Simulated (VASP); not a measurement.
# NaMgF3 in VASP: notebook

NaMgF3 is run at these levels: PBEsol; tasks: single point.

Everything below comes from runs of VASP 6.6.1. Logs are shortened: lines on timing, memory, paths and dates and some standing lists are left out, and cuts for length are marked.

## 1. The cell of the first run

The structure is cubic, space group Pm-3m (No. 221). Conventional cell: a = 4.267 Å, b = 4.267 Å, c = 4.267 Å, α = 90.00°, β = 90.00°, γ = 90.00°. Within 4.0 Å of Na (site symmetry m-3m) lie 12 F at 3.02 Å and 8 Mg at 3.70 Å. Mg (site symmetry m-3m) has 6 F at 2.13 Å within 2.8 Å. F (site symmetry 4/mmm) has 2 Mg at 2.13 Å within 2.8 Å.

## 2. Single point, PBEsol (strain +0.080 along x and y, +0.080 along z)

INCAR reads:

```
SYSTEM = NaMgF3
  ALGO = Normal
  EDIFF = 1E-6
  ENCUT = 520
  GGA = PS
  ISIF = 2
  ISMEAR = 0
  LASPH = .TRUE.
  LCHARG = .FALSE.
  LREAL = .FALSE.
  LWAVE = .FALSE.
  NBANDS = 23
  NELM = 80
  PREC = Accurate
  SIGMA = 0.05
```

KPOINTS reads:

```
k-points
0
G
  6 6 6
  0 0 0
```

POSCAR reads:

```
NaMgF3
1.0
    4.2669061200      0.0000000000      0.0000000000
    0.0000000000      4.2669061200      0.0000000000
    0.0000000000      0.0000000000      4.2669061200
Na Mg F
1 1 3
Direct
    0.0000000000      0.0000000000      0.0000000000
    0.5000000000      0.5000000000      0.5000000000
    0.5000000000      0.5000000000      0.0000000000
    0.5000000000      0.0000000000      0.5000000000
    0.0000000000      0.5000000000      0.5000000000
```

Potentials or basis: VASP PAW PBE potentials, release 64 (Na_pv, Mg, F).

Launch:

```console
$ cat potpaw_PBE.64/Na_pv/POTCAR potpaw_PBE.64/Mg/POTCAR potpaw_PBE.64/F/POTCAR > POTCAR
$ mpirun -np 1 vasp_std > vasp.out
```

OUTCAR:

```text
SYSTEM = NaMgF3
   EDIFF = 1E-6
   ENCUT = 520
   GGA = PS
   ISIF = 2
   ISMEAR = 0
   LASPH = .TRUE.
   LREAL = .FALSE.
   NELM = 80
   PREC = Accurate

 ion  position               nearest neighbor table
   1  0.000  0.000  0.000-
   2  0.500  0.500  0.500-   3 2.13   4 2.13   5 2.13   3 2.13   4 2.13   5 2.13
   3  0.500  0.500  0.000-   2 2.13   2 2.13
   4  0.500  0.000  0.500-   2 2.13   2 2.13
   5  0.000  0.500  0.500-   2 2.13   2 2.13

  LATTYP: Found a simple cubic cell.
 ALAT       =     4.2669061200

  Lattice vectors:

 A1 = (   4.2669061200,   0.0000000000,   0.0000000000)
 A2 = (   0.0000000000,   4.2669061200,   0.0000000000)
 A3 = (   0.0000000000,   0.0000000000,   4.2669061200)

Analysis of symmetry for initial positions (statically):
=====================================================================
 Subroutine PRICEL returns:
 Original cell was already a primitive cell.

 Routine SETGRP: Setting up the symmetry group for a
 simple cubic supercell.

 Subroutine GETGRP returns: Found 48 space group operations
 (whereof 48 operations were pure point group operations)
 out of a pool of 48 trial point group operations.

The static configuration has the point symmetry O_h .

Analysis of symmetry for dynamics (positions and initial velocities):
=====================================================================
 Subroutine PRICEL returns:
 Original cell was already a primitive cell.

 Routine SETGRP: Setting up the symmetry group for a
 simple cubic supercell.

 Subroutine GETGRP returns: Found 48 space group operations
 (whereof 48 operations were pure point group operations)
 out of a pool of 48 trial point group operations.

The dynamic configuration has the point symmetry O_h .

 Subroutine INISYM returns: Found 48 space group operations
 (whereof 48 operations are pure point group operations),
 and found     1 'primitive' translations

----------------------------------------------------------------------------------------

                                     Primitive cell

  volume of cell :      77.6854

  direct lattice vectors                    reciprocal lattice vectors
[... 83 lines left out ...]
   LNONCOLLINEAR =      F non collinear calculations
   LSORBIT =      F    spin-orbit coupling
   LASPH  =      T    aspherical Exc in radial PAW
   ENCUT  =  520.0 eV  38.22 Ry    6.18 a.u.   7.93  7.93  7.93*2*pi/ulx,y,z
   NELM   =     80;   NELMIN=  2; NELMDL= -5     # of ELM steps
   EDIFF  = 0.1E-05   stopping-criterion for ELM
   LREAL  =      F    real-space projection
   EDIFFG = 0.1E-04   stopping-criterion for IOM
   NSW    =      0    number of steps for IOM
   IBRION =     -1    ionic relax: 0-MD 1-quasi-New 2-CG
   NFREE  =      0    steps in history (QN), initial steepest desc. (CG)
   ISIF   =      2    stress and relaxation
   ISYM   =      2    0-nonsym 1-usesym 2-fastsym
   POTIM  = 0.5000    time-step for ionic-motion
   TEBEG  =    0.0;   TEEND  =   0.0 temperature during run
   PSTRESS=    0.0 pullay stress
   NELECT =      30.0000    total number of electrons
   NUPDOWN=      -1.0000    fix difference up-down
   EMIN   =  10.00;   EMAX   =-10.00  energy-range for DOS
   EFERMI =   0.00;   METHOD = LEGACY
   ISMEAR =     0;   SIGMA  =   0.05  broadening in eV -4-tet -1-fermi 0-gaus
   EFERMI_NEDOS =   21; number of points for ismear=-14 and -15
   IALGO  =     38    algorithm
   IMIX   =      4    mixing-type and parameters
     AMIX     =   0.40;   BMIX     =  1.00
     AMIX_MAG =   1.60;   BMIX_MAG =  1.00
  volume/ion in A,a.u.               =      15.54       104.85
  Fermi-wavevector in a.u.,A,eV,Ry     =   1.192163  2.252861 19.337303  1.421252
  Thomas-Fermi vector in A             =   2.328207
   LORBIT       =      0    0 simple, 1 ext, 2 COOP (PROOUT), +10 PAW based schemes
   GGA     = PS    functional components
   LHFCALC =     F    Hartree Fock is set to
   AEXX    =    0.0000 exact exchange contribution
   IVDW    =     0    specifies the selected vdW correction
   LEPSILON=     F    determine dielectric tensor
   LRPA    =     F    only Hartree local field effects (RPA)
 non-spin polarized calculation
 Gauss-broadening in eV      SIGMA  =   0.05
  energy-cutoff  :      520.00
  volume of cell :       77.69
 maximum number of plane-waves:      2176
 NGX is ok and might be reduce to    32
   NGX = 15   NGY = 15   NGZ = 15

 number of electron      29.9999939 magnetization

 Free energy of the ion-electron system (eV)
  ---------------------------------------------------
  ext. energy  EPLUGINS =         0.00000000
  ---------------------------------------------------
  free energy    TOTEN  =       -24.21309930 eV

  energy without entropy =      -24.21309930  energy(sigma->0) =      -24.21309930

 E-fermi :  -2.5039     XC(G=0):  -8.2735

 val. band max:       -2.7309381186   @ k =   0.5000   0.5000   0.5000
 cond. band min:       2.1512997832   @ k =   0.0000   0.0000   0.0000
 fundamental gap:      4.8822379018
 Fermi energy:        -2.5038860338

 k-point     1 :       0.0000    0.0000    0.0000
  band No.  band energies     occupation
      1     -23.3752      2.00000
      2     -23.3752      2.00000
      3     -23.3752      2.00000
      4     -22.2824      2.00000
      5     -21.8404      2.00000
      6     -21.8404      2.00000
[... 509 lines left out ...]
     22       8.7016      0.00000
     23       9.7222      0.00000

------------------------ aborting loop because EDIFF is reached ----------------------------------------

  FORCE on cell =-STRESS in cart. coord.  units (eV):
  Direction    XX          YY          ZZ          XY          YZ          ZX
  --------------------------------------------------------------------------------------
  -------------------------------------------------------------------------------------
  Total       -5.5603916     -5.5603916     -5.5603916      0.0000000     -0.0000000      0.0000000
  in kB     -114.6770980   -114.6770980   -114.6770980      0.0000000     -0.0000000      0.0000000
  external PRESSURE =    -114.6770980 kB  Pullay stress =       0.0000000 kB

 VOLUME and BASIS-vectors are now :
 -----------------------------------------------------------------------------
  energy-cutoff  :      520.00
  volume of cell :       77.69
      direct lattice vectors                 reciprocal lattice vectors
     4.266906120  0.000000000  0.000000000     0.234361847  0.000000000  0.000000000
     0.000000000  4.266906120  0.000000000     0.000000000  0.234361847  0.000000000
     0.000000000  0.000000000  4.266906120     0.000000000  0.000000000  0.234361847

 POSITION                                       TOTAL-FORCE (eV/Angst)
 -----------------------------------------------------------------------------------
      0.00000      0.00000      0.00000         0.000000      0.000000      0.000000
      2.13345      2.13345      2.13345         0.000000      0.000000      0.000000
      2.13345      2.13345      0.00000         0.000000      0.000000      0.000000
      2.13345      0.00000      2.13345         0.000000      0.000000      0.000000
      0.00000      2.13345      2.13345         0.000000      0.000000      0.000000
 -----------------------------------------------------------------------------------
    total drift:                                0.000000     -0.000000     -0.000000

  FREE ENERGIE OF THE ION-ELECTRON SYSTEM (eV)
  ---------------------------------------------------
  free  energy   TOTEN  =       -24.2130992962 eV

  energy  without entropy=      -24.2130992962  energy(sigma->0) =      -24.21309930
```

OSZICAR:

```text
N       E                     dE             d eps       ncg     rms          rms(c)
DAV:   1     0.263106695459E+03    0.26311E+03   -0.15293E+04   928   0.133E+03
DAV:   2    -0.591593422793E+01   -0.26902E+03   -0.24976E+03  1084   0.364E+02
DAV:   3    -0.260267485693E+02   -0.20111E+02   -0.20013E+02  1123   0.102E+02
DAV:   4    -0.263372401140E+02   -0.31049E+00   -0.31038E+00   990   0.142E+01
DAV:   5    -0.263430470460E+02   -0.58069E-02   -0.58065E-02  1074   0.183E+00    0.814E+00
DAV:   6    -0.242942430000E+02    0.20488E+01   -0.71418E+00  1081   0.171E+01    0.309E+00
DAV:   7    -0.242368907728E+02    0.57352E-01   -0.78189E-02   941   0.413E+00    0.174E+00
DAV:   8    -0.242122645071E+02    0.24626E-01   -0.73089E-02  1118   0.435E+00    0.250E-01
DAV:   9    -0.242137689039E+02   -0.15044E-02   -0.12139E-02  1047   0.877E-01    0.211E-01
DAV:  10    -0.242131052491E+02    0.66365E-03   -0.23147E-03  1011   0.364E-01    0.249E-02
DAV:  11    -0.242131013890E+02    0.38601E-05   -0.65344E-05  1039   0.975E-02    0.156E-02
DAV:  12    -0.242130997512E+02    0.16378E-05   -0.23809E-05  1039   0.333E-02    0.398E-03
DAV:  13    -0.242130992962E+02    0.45500E-06   -0.60923E-07   816   0.784E-03
   1 F= -.24213099E+02 E0= -.24213099E+02  d E =-.156851E-11
```

stdout:

```text
POSCAR found type information on POSCAR NaMgF
 POSCAR found :  3 types and       5 ions
 scaLAPACK will be used
 -----------------------------------------------------------------------------
|                                                                             |
|                                                                             |
|     You enforced a specific xc type in the INCAR file but a different       |
|     I HOPE YOU KNOW WHAT YOU ARE DOING!                                     |
|                                                                             |
 -----------------------------------------------------------------------------

 LDA part: xc-table for (Slater+PW92), standard interpolation
 POSCAR, INCAR and KPOINTS ok, starting setup
 FFT: planning ... GRIDC
 FFT: planning ... GRID_SOFT
 FFT: planning ... GRID
 WAVECAR not read
 entering main loop
```

It took 16 s on 1 thread of Intel Xeon Platinum 8488C (Sapphire Rapids), shared host; peak memory 0.18 GiB.

Results:

```
Free energy            : -24.2131 eV
Pressure               : -11.5 GPa
Band gap on the k mesh : 4.88 eV (least direct gap 5.25 eV)
```

Caveat: the cell differs from its parent crystal (strain +0.080 along x and y, +0.080 along z); the cell stands under tension; the PAW data sets were made with another functional, which shifts forces and pressure a little. A k mesh can miss the band edges.

## 3. Single point, PBEsol (strain -0.080 along x and y, -0.040 along z)

INCAR reads:

```
SYSTEM = NaMgF3
PREC = Accurate
ENCUT = 520
EDIFF = 1E-6
ISMEAR = 0
SIGMA = 0.05
LREAL = .False.
LASPH = .True.
NELM = 60
ALGO = Normal
ISIF = 2
LWAVE = .False.
LCHARG = .False.
GGA = PS
NBANDS = 23
```

KPOINTS reads:

```
Automatic mesh
0
Gamma
  6 6 6
  0 0 0
```

Changes to POSCAR since step 2:

```diff
@@ -2,5 +2,5 @@
 1.0
-    4.2669061200      0.0000000000      0.0000000000
-    0.0000000000      4.2669061200      0.0000000000
-    0.0000000000      0.0000000000      4.2669061200
+    3.6347718800      0.0000000000      0.0000000000
+    0.0000000000      3.6347718800      0.0000000000
+    0.0000000000      0.0000000000      3.7928054400
 Na Mg F
```

Potentials or basis: VASP PAW PBE potentials, release 64 (Na_pv, Mg, F).

Launch:

```console
$ cat potpaw_PBE.64/Na_pv/POTCAR potpaw_PBE.64/Mg/POTCAR potpaw_PBE.64/F/POTCAR > POTCAR
$ mpirun -np 1 vasp_std > vasp.out
```

Run time: 24 s. Hardware: 1 thread of Intel Xeon Platinum 8488C (Sapphire Rapids), shared host; peak memory 0.18 GiB.

The run converged. Its results:

```yaml
Free_energy: -24.4986 eV
Pressure: 18.9 GPa
Band_gap_on_the_k_mesh: 6.75 eV (least direct gap 7.31 eV)
```

Stress tensor (GPa, compression positive):
```
22.22  0.00  0.00
 0.00 22.22  0.00
 0.00  0.00 12.33
```

Levels at points of the mesh, in eV from the valence-band top:
```tsv
k point	band 13	band 14	band 15	band 16	band 17	band 18
(0.00, 0.00, 0.00)	-0.57	-0.57	-0.56	6.75	14.04	14.13
(0.50, 0.00, 0.00)	-1.26	-0.74	-0.70	10.15	10.48	15.71
(0.50, 0.50, 0.00)	-1.58	-1.49	-0.01	11.92	12.47	12.47
(0.00, 0.00, 0.50)	-1.24	-0.68	-0.68	9.84	10.52	15.70
(0.50, 0.00, 0.50)	-1.45	-1.38	-0.13	11.73	12.22	12.40
(0.50, 0.50, 0.50)	-0.11	-0.11	0.00	11.17	14.11	14.25
```

Caveat: the cell differs from its parent crystal (strain -0.080 along x and y, -0.040 along z); the stress differs along the axes, from 12 to 22 GPa; the PAW data sets were made with another functional, which shifts forces and pressure a little. A k mesh can miss the band edges.

## 4. Single point, PBEsol (strain -0.040 along x and y, -0.080 along z)

Changes to INCAR since step 3:

```diff
@@ -8,3 +8,3 @@
 LASPH = .True.
-NELM = 60
+NELM = 80
 ALGO = Normal
```

KPOINTS reads:

```
regular mesh
0
Gamma
  6 6 6
  0 0 0
```

Changes to POSCAR since step 3:

```diff
@@ -2,5 +2,5 @@
 1.0
-    3.6347718800      0.0000000000      0.0000000000
-    0.0000000000      3.6347718800      0.0000000000
-    0.0000000000      0.0000000000      3.7928054400
+    3.7928054400      0.0000000000      0.0000000000
+    0.0000000000      3.7928054400      0.0000000000
+    0.0000000000      0.0000000000      3.6347718800
 Na Mg F
```

Launch:

```console
$ cat potpaw_PBE.64/Na_pv/POTCAR potpaw_PBE.64/Mg/POTCAR potpaw_PBE.64/F/POTCAR > POTCAR
$ mpirun -np 1 vasp_std > vasp.out
```

Run time: 23 s. Hardware: 1 thread of Intel Xeon Platinum 8488C (Sapphire Rapids), shared host; peak memory 0.18 GiB.

The run converged. Its results:

```
Free energy            : -24.7162 eV
Pressure               : 12.9 GPa
Band gap on the k mesh : 6.58 eV (least direct gap 7.09 eV)
```

Stress tensor (GPa, compression positive):
```
 9.79  0.00  0.00
 0.00  9.79  0.00
 0.00  0.00 19.19
```

Levels at points of the mesh, in eV from the valence-band top:
```tsv
k point	band 11	band 12	band 13	band 14	band 15	band 16	band 17	band 18	band 19	band 20
(0.00, 0.00, 0.00)	-0.87	-0.79	-0.52	-0.50	-0.50	6.58	13.93	14.02	15.30	16.35
(0.50, 0.00, 0.00)	-1.34	-1.24	-1.12	-0.63	-0.61	9.70	10.26	15.55	15.63	16.33
(0.50, 0.50, 0.00)	-1.62	-1.33	-1.24	-1.24	-0.09	11.39	11.99	11.99	14.72	16.66
(0.00, 0.00, 0.50)	-1.48	-1.48	-1.13	-0.65	-0.65	10.02	10.22	15.76	15.76	15.94
(0.50, 0.00, 0.50)	-1.51	-1.47	-1.38	-1.33	-0.01	11.59	12.04	12.24	14.76	15.98
(0.50, 0.50, 0.50)	-1.39	-1.31	-0.07	0.00	0.00	11.01	13.86	13.86	14.00	14.13
```

Caveat: the cell differs from its parent crystal (strain -0.040 along x and y, -0.080 along z); the stress differs along the axes, from 10 to 19 GPa; the PAW data sets were made with another functional, which shifts forces and pressure a little.

## 5. Single point, PBEsol (strain -0.040 along x and y, +0.000 along z)

INCAR reads:

```
PREC = Accurate
ENCUT = 520
EDIFF = 1E-6
ISMEAR = 0
SIGMA = 0.05
LREAL = F
LASPH = T
NELM = 80
ALGO = Normal
ISIF = 2
LWAVE = F
LCHARG = T
GGA = PS
LELF = T
LVHAR = T
NBANDS = 23
```

KPOINTS reads:

```
Automatic mesh
0
Gamma
  6 6 6
```

Changes to POSCAR since step 4:

```diff
@@ -4,3 +4,3 @@
     0.0000000000      3.7928054400      0.0000000000
-    0.0000000000      0.0000000000      3.6347718800
+    0.0000000000      0.0000000000      3.9508390000
 Na Mg F
```

Launch:

```console
$ cat potpaw_PBE.64/Na_pv/POTCAR potpaw_PBE.64/Mg/POTCAR potpaw_PBE.64/F/POTCAR > POTCAR
$ mpirun -np 1 vasp_std > vasp.out
```

Wall time 23 s (1 thread of Intel Xeon Platinum 8488C (Sapphire Rapids), shared host); peak memory 0.18 GiB.

Results (log left out):

```yaml
Free_energy: -24.9598 eV
Pressure: 3.6 GPa
Band_gap_on_the_k_mesh: 6.15 eV (least direct gap 6.64 eV)
```

Stress tensor (GPa, compression positive):
```
 5.54  0.00  0.00
 0.00  5.54  0.00
 0.00  0.00 -0.16
```

Levels at points of the mesh, in eV from the valence-band top:
| k point | band 13 | band 14 | band 15 | band 16 | band 17 | band 18 |
| --- | --- | --- | --- | --- | --- | --- |
| (0.00, 0.00, 0.00) | -0.52 | -0.52 | -0.50 | 6.15 | 13.60 | 13.64 |
| (0.50, 0.00, 0.00) | -1.01 | -0.62 | -0.61 | 9.34 | 9.64 | 14.83 |
| (0.50, 0.50, 0.00) | -1.30 | -1.30 | -0.01 | 11.02 | 11.56 | 11.56 |
| (0.00, 0.00, 0.50) | -1.01 | -0.60 | -0.60 | 9.05 | 9.66 | 15.08 |
| (0.50, 0.00, 0.50) | -1.23 | -1.10 | -0.09 | 10.85 | 11.32 | 11.50 |
| (0.50, 0.50, 0.50) | -0.07 | -0.07 | 0.00 | 10.58 | 13.10 | 13.26 |

Caveat: the cell differs from its parent crystal (strain -0.040 along x and y, +0.000 along z); the stress differs along the axes, from -0 to 6 GPa; the PAW data sets were made with another functional, which shifts forces and pressure a little. A k mesh can miss the band edges.

## 6. The runs side by side

| cell | gap on the mesh (eV) | pressure (GPa) |
| --- | --- | --- |
| a = 4.267 Å, 5 atoms | 4.88 | -11.5 |
| a = 3.635, b = 3.635, c = 3.793 Å, 5 atoms | 6.75 | 18.9 |
| a = 3.793, b = 3.793, c = 3.635 Å, 5 atoms | 6.58 | 12.9 |
| a = 3.793, b = 3.793, c = 3.951 Å, 5 atoms | 6.15 | 3.6 |

Alike in all rows: task single point; level PBEsol; potentials or basis VASP PAW PBE potentials, release 64 (Na_pv, Mg, F); no spin polarisation; k mesh 6 × 6 × 6; cutoff (eV) 520; smearing gaussian 0.05 eV.

Caveats: the PAW data sets were made with another functional, which shifts forces and pressure a little; the cell stands under tension (at least some runs); the stress differs along the axes, from 12 to 22 GPa (at least some runs); the stress differs along the axes, from 10 to 19 GPa (at least some runs); the stress differs along the axes, from -0 to 6 GPa (at least some runs).

Total energies depend on the potentials used, so only differences within one code and one set of settings carry meaning.
